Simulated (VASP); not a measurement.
# Si (I4_1/amd) in VASP: a series of runs

The runs below take Si through single point, with PBEsol.

Everything below comes from runs of VASP 6.6.1. Logs are shortened: lines on timing, memory, paths and dates and some standing lists are left out, and cuts for length are marked.

## 1. The cell of the first run

The structure is tetragonal, space group I4_1/amd (No. 141). The conventional cell has a = 4.662 Å, b = 4.662 Å, c = 2.613 Å, α = 90.00°, β = 90.00°, γ = 90.00°. Within 3.2 Å of Si (site symmetry -4m2) lie 10 Si at 2.42 to 3.05 Å.

## 2. Single point, PBEsol

Contents of INCAR:

```
PREC     = Accurate       # precision mode
ENCUT    = 520            # plane-wave cutoff, eV
EDIFF    = 1E-6           # SCF threshold, eV
ISMEAR   = -1             # smearing method
SIGMA    = 0.1            # smearing width, eV
LREAL    = F              # projectors in reciprocal space
LASPH    = T              # aspherical terms in the spheres
NELM     = 60             # most SCF steps
ALGO     = Normal         # electronic algorithm
ISIF     = 2              # what is computed and relaxed
LWAVE    = F              # write WAVECAR
LCHARG   = F              # write CHGCAR
GGA      = PS             # functional
NBANDS   = 11             # bands
```

Contents of KPOINTS:

```
Automatic mesh
0
Gamma
  12 12 12
```

Contents of POSCAR:

```
Si
1.0
   -2.3311717830      2.3311717830      1.3067311148
    2.3311717830     -2.3311717830      1.3067311148
    2.3311717830      2.3311717830     -1.3067311148
Si
2
Direct
    0.2500000000      0.7500000000      0.5000000000
    0.5000000000      0.5000000000      0.0000000000
```

Potentials or basis: VASP PAW PBE potentials, release 64 (Si).

On the command line:

```console
$ cat potpaw_PBE.64/Si/POTCAR > POTCAR
$ mpirun -np 1 vasp_std > vasp.out
```

OUTCAR:

```text
PREC = Accurate
   ENCUT = 520
   EDIFF = 1E-6
   ISMEAR = -1
   LREAL = F
   LASPH = T
   NELM = 60
   ISIF = 2
   GGA = PS

 ion  position               nearest neighbor table
   1  0.250  0.750  0.500-   2 2.42   2 2.42   2 2.42   2 2.42   2 3.05   2 3.05   2 3.05   2 3.05

   2  0.500  0.500  0.000-   1 2.42   1 2.42   1 2.42   1 2.42   1 3.05   1 3.05   1 3.05   1 3.05

  LATTYP: Found a body centered tetragonal cell.
 ALAT       =     4.6623435660
 C/A-ratio  =     0.5605468993

  Lattice vectors:

 A1 = (  -2.3311717830,   2.3311717830,   1.3067311148)
 A2 = (   2.3311717830,  -2.3311717830,   1.3067311148)
 A3 = (   2.3311717830,   2.3311717830,  -1.3067311148)

Analysis of symmetry for initial positions (statically):
=====================================================================
 Subroutine PRICEL returns:
 Original cell was already a primitive cell.

 Routine SETGRP: Setting up the symmetry group for a
 body centered tetragonal supercell.

 Subroutine GETGRP returns: Found 16 space group operations
 (whereof  8 operations were pure point group operations)
 out of a pool of 16 trial point group operations.

The static configuration has the point symmetry D_2d.
 The point group associated with its full space group is D_4h.

Analysis of symmetry for dynamics (positions and initial velocities):
=====================================================================
 Subroutine PRICEL returns:
 Original cell was already a primitive cell.

 Routine SETGRP: Setting up the symmetry group for a
 body centered tetragonal supercell.

 Subroutine GETGRP returns: Found 16 space group operations
 (whereof  8 operations were pure point group operations)
 out of a pool of 16 trial point group operations.

The dynamic configuration has the point symmetry D_2d.
 The point group associated with its full space group is D_4h.

 Subroutine INISYM returns: Found 16 space group operations
 (whereof  8 operations are pure point group operations),
 and found     1 'primitive' translations

----------------------------------------------------------------------------------------

                                     Primitive cell

  volume of cell :      28.4050

  direct lattice vectors                    reciprocal lattice vectors
    -2.331171783  2.331171783  1.306731115     0.000000000  0.214484408  0.382634189
     2.331171783 -2.331171783  1.306731115     0.214484408  0.000000000  0.382634189
     2.331171783  2.331171783 -1.306731115     0.214484408  0.214484408  0.000000000

  length of vectors
     3.546303705  3.546303705  3.546303705     0.438648474  0.438648474  0.303326759

  position of ions in fractional coordinates (direct lattice)
     0.250000000  0.750000000  0.500000000
     0.500000000  0.500000000  0.000000000

  ion indices of the primitive-cell ions
   primitive index   ion index
                 1           1
                 2           2

----------------------------------------------------------------------------------------

 KPOINTS: Automatic mesh

Automatic generation of k-mesh.
 Grid dimensions read from file:
 generate k-points for:   12   12   12

 Generating k-lattice:

  Cartesian coordinates                     Fractional coordinates (reciprocal lattice)
     0.000000000  0.017873701  0.031886182     0.083333333  0.000000000 -0.000000000
     0.017873701  0.000000000  0.031886182     0.000000000  0.083333333 -0.000000000
     0.017873701  0.017873701  0.000000000     0.000000000  0.000000000  0.083333333

  Length of vectors
     0.036554039  0.036554039  0.025277230

  Shift w.r.t. Gamma in fractional coordinates (k-lattice)
     0.000000000  0.000000000  0.000000000

 Subroutine IBZKPT returns following result:
 ===========================================

 Found    163 irreducible k-points:

 Following reciprocal coordinates:
            Coordinates               Weight
  0.000000  0.000000  0.000000      1.000000
  0.083333  0.000000 -0.000000      8.000000
  0.166667  0.000000 -0.000000      8.000000
  0.250000  0.000000 -0.000000      8.000000
  0.333333  0.000000 -0.000000      8.000000
  0.416667  0.000000 -0.000000      8.000000
[... 16 lines left out ...]
  0.500000  0.166667 -0.000000     16.000000
 -0.416667  0.166667  0.000000     16.000000
 [... further k-points ...]
   k-points           NKPTS =    163   k-points in BZ     NKDIM =    163   number of bands    NBANDS=     11
   number of dos      NEDOS =    301   number of ions     NIONS =      2
   total plane-waves  NPLWV =  21952
   dimension x,y,z NGX =    28 NGY =   28 NGZ =   28
   dimension x,y,z NGXF=    56 NGYF=   56 NGZF=   56
   ions per type =               2
   NGX,Y,Z   is equivalent  to a cutoff of  13.13, 13.13, 13.13 a.u.
   NGXF,Y,Z  is equivalent  to a cutoff of  26.25, 26.25, 26.25 a.u.
 SYSTEM =  unknown system
   PREC   = accura    normal or accurate (medium, high low for compatibility)
   ISTART =      0    job   : 0-new  1-cont  2-samecut
   ICHARG =      2    charge: 1-file 2-atom 10-const
   ISPIN  =      1    spin polarized calculation?
   LNONCOLLINEAR =      F non collinear calculations
   LSORBIT =      F    spin-orbit coupling
   LASPH  =      T    aspherical Exc in radial PAW
   ENCUT  =  520.0 eV  38.22 Ry    6.18 a.u.   6.59  6.59  6.59*2*pi/ulx,y,z
   NELM   =     60;   NELMIN=  2; NELMDL= -5     # of ELM steps
   EDIFF  = 0.1E-05   stopping-criterion for ELM
   LREAL  =      F    real-space projection
   EDIFFG = 0.1E-04   stopping-criterion for IOM
   NSW    =      0    number of steps for IOM
   IBRION =     -1    ionic relax: 0-MD 1-quasi-New 2-CG
   NFREE  =      0    steps in history (QN), initial steepest desc. (CG)
   ISIF   =      2    stress and relaxation
   ISYM   =      2    0-nonsym 1-usesym 2-fastsym
   POTIM  = 0.5000    time-step for ionic-motion
   TEBEG  =    0.0;   TEEND  =   0.0 temperature during run
   PSTRESS=    0.0 pullay stress
   NELECT =       8.0000    total number of electrons
   NUPDOWN=      -1.0000    fix difference up-down
   EMIN   =  10.00;   EMAX   =-10.00  energy-range for DOS
   EFERMI =   0.00;   METHOD = LEGACY
   ISMEAR =    -1;   SIGMA  =   0.10  broadening in eV -4-tet -1-fermi 0-gaus
   EFERMI_NEDOS =   21; number of points for ismear=-14 and -15
   IALGO  =     38    algorithm
   IMIX   =      4    mixing-type and parameters
     AMIX     =   0.40;   BMIX     =  1.00
     AMIX_MAG =   1.60;   BMIX_MAG =  1.00
  volume/ion in A,a.u.               =      14.20        95.84
  Fermi-wavevector in a.u.,A,eV,Ry     =   1.073099  2.027864 15.667681  1.151542
  Thomas-Fermi vector in A             =   2.208889
   LORBIT       =      0    0 simple, 1 ext, 2 COOP (PROOUT), +10 PAW based schemes
   GGA     = PS    functional components
   LHFCALC =     F    Hartree Fock is set to
   AEXX    =    0.0000 exact exchange contribution
   IVDW    =     0    specifies the selected vdW correction
   LEPSILON=     F    determine dielectric tensor
   LRPA    =     F    only Hartree local field effects (RPA)
 non-spin polarized calculation
  energy-cutoff  :      520.00
  volume of cell :       28.40
 maximum number of plane-waves:       781
   NGX = 13   NGY = 13   NGZ = 13

 number of electron       8.0000000 magnetization

 Free energy of the ion-electron system (eV)
  ---------------------------------------------------
  ext. energy  EPLUGINS =         0.00000000
  ---------------------------------------------------
  free energy    TOTEN  =       -11.08739014 eV

  energy without entropy =      -11.06390546  energy(sigma->0) =      -11.07564780

 E-fermi :  10.0713     XC(G=0): -11.2547

 val. band max:       10.0678347869   @ k =  -0.3333   0.5000   0.3333
 cond. band min:      10.0880618360   @ k =  -0.0833   0.5000   0.0833
 fundamental gap:      0.0202270491
 Fermi energy:        10.0713279192

 k-point     1 :       0.0000    0.0000    0.0000
  band No.  band energies     occupation
      1      -4.3526      2.00000
      2       7.4755      2.00000
      3       7.4755      2.00000
      4       8.4781      2.00000
      5      11.2917      0.00001
      6      17.7657      0.00000
      7      19.5987      0.00000
      8      19.5987      0.00000
      9      19.6390      0.00000
     10      20.4140      0.00000
     11      21.1194      0.00000

 k-point     2 :       0.0833    0.0000   -0.0000
  band No.  band energies     occupation
      1      -4.1598      2.00000
      2       7.0039      2.00000
      3       7.3649      2.00000
      4       9.2686      1.99935
      5      11.7535      0.00000
      6      16.7103      0.00000
      7      17.4041      0.00000
      8      19.0719      0.00000
      9      19.1012      0.00000
     10      20.0971      0.00000
     11      21.9855      0.00000

 k-point     3 :       0.1667    0.0000   -0.0000
  band No.  band energies     occupation
      1      -3.5827      2.00000
      2       6.5475      2.00000
      3       7.2000      2.00000
      4      10.5729      0.01318
      5      12.9367      0.00000
      6      14.2604      0.00000
      7      15.0100      0.00000
      8      17.3042      0.00000
      9      17.6366      0.00000
     10      18.7280      0.00000
     11      21.6188      0.00000

 k-point     4 :       0.2500    0.0000   -0.0000
  band No.  band energies     occupation
      1      -2.6255      2.00000
      2       6.4004      2.00000
      3       7.1929      2.00000
      4      10.3248      0.14686
      5      12.6875      0.00000
      6      13.4804      0.00000
      7      14.0623      0.00000
      8      15.7946      0.00000
      9      16.4188      0.00000
     10      17.6025      0.00000
     11      22.2220      0.00000
[... 239 lines left out ...]
 k-point    22 :       0.4167    0.1667   -0.0000
  band No.  band energies     occupation
      1       1.6118      2.00000
      2       3.9169      2.00000
      3       4.9150      2.00000
      4       8.2818      2.00000
      5       9.7822      1.89479
      6      12.3305      0.00000
      7      14.0197      0.00000
      8      17.8455      0.00000
      9      19.3603      0.00000
     10      20.9506      0.00000
     11      23.2976      0.00000

 k-point    23 :       0.5000    0.1667   -0.0000
  band No.  band energies     occupation
      1      -0.2175      2.00000
      2       3.9695      2.00000
      3       6.5739      2.00000
      4       8.0918      2.00000
      5      10.5922      0.01088
      6      12.8772      0.00000
      7      15.1191      0.00000
      8      16.8439      0.00000
      9      18.9925      0.00000
     10      21.4584      0.00000
     11      21.5833      0.00000

 k-point    24 :      -0.4167    0.1667    0.0000
  band No.  band energies     occupation
      1      -1.7168      2.00000
      2       3.5862      2.00000
      3       7.6670      2.00000
      4       9.4305      1.99671
      5      11.9275      0.00000
      6      13.8745      0.00000
      7      14.4125      0.00000
      8      17.0177      0.00000
      9      18.5856      0.00000
     10      19.7745      0.00000
     11      21.1295      0.00000

 [... further k-points ...]
[... 5 lines left out ...]
  --------------------------------------------------------------------------------------
  -------------------------------------------------------------------------------------
  Total        1.6979562      1.6979562      0.7903479      0.0000000      0.0000000      0.0000000
  in kB       95.7728250     95.7728250     44.5793862      0.0000000      0.0000000      0.0000000
  external PRESSURE =      78.7083454 kB  Pullay stress =       0.0000000 kB

 VOLUME and BASIS-vectors are now :
 -----------------------------------------------------------------------------
  energy-cutoff  :      520.00
  volume of cell :       28.40
      direct lattice vectors                 reciprocal lattice vectors
    -2.331171783  2.331171783  1.306731115     0.000000000  0.214484408  0.382634189
     2.331171783 -2.331171783  1.306731115     0.214484408  0.000000000  0.382634189
     2.331171783  2.331171783 -1.306731115     0.214484408  0.214484408  0.000000000

 POSITION                                       TOTAL-FORCE (eV/Angst)
 -----------------------------------------------------------------------------------
      2.33117      0.00000      0.65337        -0.000000      0.000000      0.000000
      0.00000      0.00000      1.30673         0.000000     -0.000000     -0.000000
 -----------------------------------------------------------------------------------
    total drift:                                0.000000      0.000000      0.000000

  FREE ENERGIE OF THE ION-ELECTRON SYSTEM (eV)
  ---------------------------------------------------
  free  energy   TOTEN  =       -11.0873901399 eV

  energy  without entropy=      -11.0639054566  energy(sigma->0) =      -11.07564780
```

Wall time 72 s (1 thread of AMD EPYC 7R13, shared host); peak memory 0.14 GiB.

Results:

- Free energy: -11.0874 eV
- Pressure: 7.9 GPa
- Band gap on the k mesh: zero (band 4 reaches 12.55 eV, above the bottom of band 5 at 5.21 eV)

Stress tensor (GPa, compression positive):
```
9.58 0.00 0.00
0.00 9.58 0.00
0.00 0.00 4.46
```

Levels at points of the mesh, in eV from the Fermi level:
| k point | band 1 | band 2 | band 3 | band 4 | band 5 | band 6 | band 7 | band 8 | band 9 |
| --- | --- | --- | --- | --- | --- | --- | --- | --- | --- |
| (0.00, 0.00, 0.00) | -14.42 | -2.60 | -2.60 | -1.59 | 1.22 | 7.69 | 9.53 | 9.53 | 9.57 |
| (0.50, 0.00, 0.00) | -7.96 | -7.26 | -2.24 | -1.98 | -1.43 | 0.77 | 4.78 | 5.61 | 9.56 |
| (0.50, 0.50, 0.00) | -11.14 | -11.14 | 0.35 | 0.35 | 2.79 | 2.79 | 8.44 | 8.44 | 9.47 |
| (0.50, 0.50, 0.50) | -8.47 | -8.47 | -7.28 | -7.28 | 5.62 | 5.62 | 14.02 | 14.02 | 14.47 |

Caveat: the PAW data sets were made with another functional, which shifts forces and pressure a little.

## 3. Single point, PBEsol

This run uses another cell than the first one, of 14.65 Å³/atom, 1.032 times its volume.

Contents of INCAR:

```
PREC = Accurate
ENCUT = 520
EDIFF = 1E-6
ISMEAR = -1
SIGMA = 0.1
LREAL = False
LASPH = True
NELM = 80
ALGO = Normal
ISIF = 2
LWAVE = False
LCHARG = True
GGA = PS
LELF = True
LVHAR = True
NBANDS = 11
```

KPOINTS is that of step 2.

Contents of POSCAR:

```
Si
1.0
   -2.3554565701      2.3554565701      1.3203438770
    2.3554565701     -2.3554565701      1.3203438770
    2.3554565701      2.3554565701     -1.3203438770
Si
2
Direct
    0.2500000000      0.7500000000      0.5000000000
    0.5000000000      0.5000000000      0.0000000000
```

Potentials or basis: VASP PAW PBE potentials, release 64 (Si).

On the command line:

```console
$ cat potpaw_PBE.64/Si/POTCAR > POTCAR
$ mpirun -np 1 vasp_std > vasp.out
```

Run time: 89 s. Hardware: 1 thread of AMD EPYC 7R13, shared host; peak memory 0.15 GiB.

It converged, with:

```yaml
Free_energy: -11.1190 eV
Pressure: 3.5 GPa
Band_gap_on_the_k_mesh: zero (band 4 reaches 12.04 eV, above the bottom of band 5 at 4.96 eV)
```

Stress tensor (GPa, compression positive):
```
4.99 0.00 0.00
0.00 4.99 0.00
0.00 0.00 0.56
```

Levels at points of the mesh, in eV from the Fermi level:
| k point | band 1 | band 2 | band 3 | band 4 | band 5 | band 6 | band 7 | band 8 | band 9 |
| --- | --- | --- | --- | --- | --- | --- | --- | --- | --- |
| (0.00, 0.00, 0.00) | -14.14 | -2.53 | -2.53 | -1.71 | 1.36 | 7.58 | 9.26 | 9.26 | 9.27 |
| (0.50, 0.00, 0.00) | -7.86 | -7.08 | -2.19 | -1.92 | -1.49 | 0.88 | 4.63 | 5.53 | 9.34 |
| (0.50, 0.50, 0.00) | -10.93 | -10.93 | 0.36 | 0.36 | 2.73 | 2.73 | 8.22 | 8.22 | 9.36 |
| (0.50, 0.50, 0.50) | -8.36 | -8.36 | -7.07 | -7.07 | 5.52 | 5.52 | 13.57 | 13.57 | 14.19 |

Caveat: the PAW data sets were made with another functional, which shifts forces and pressure a little.

(Continued in part 2 of 2.)
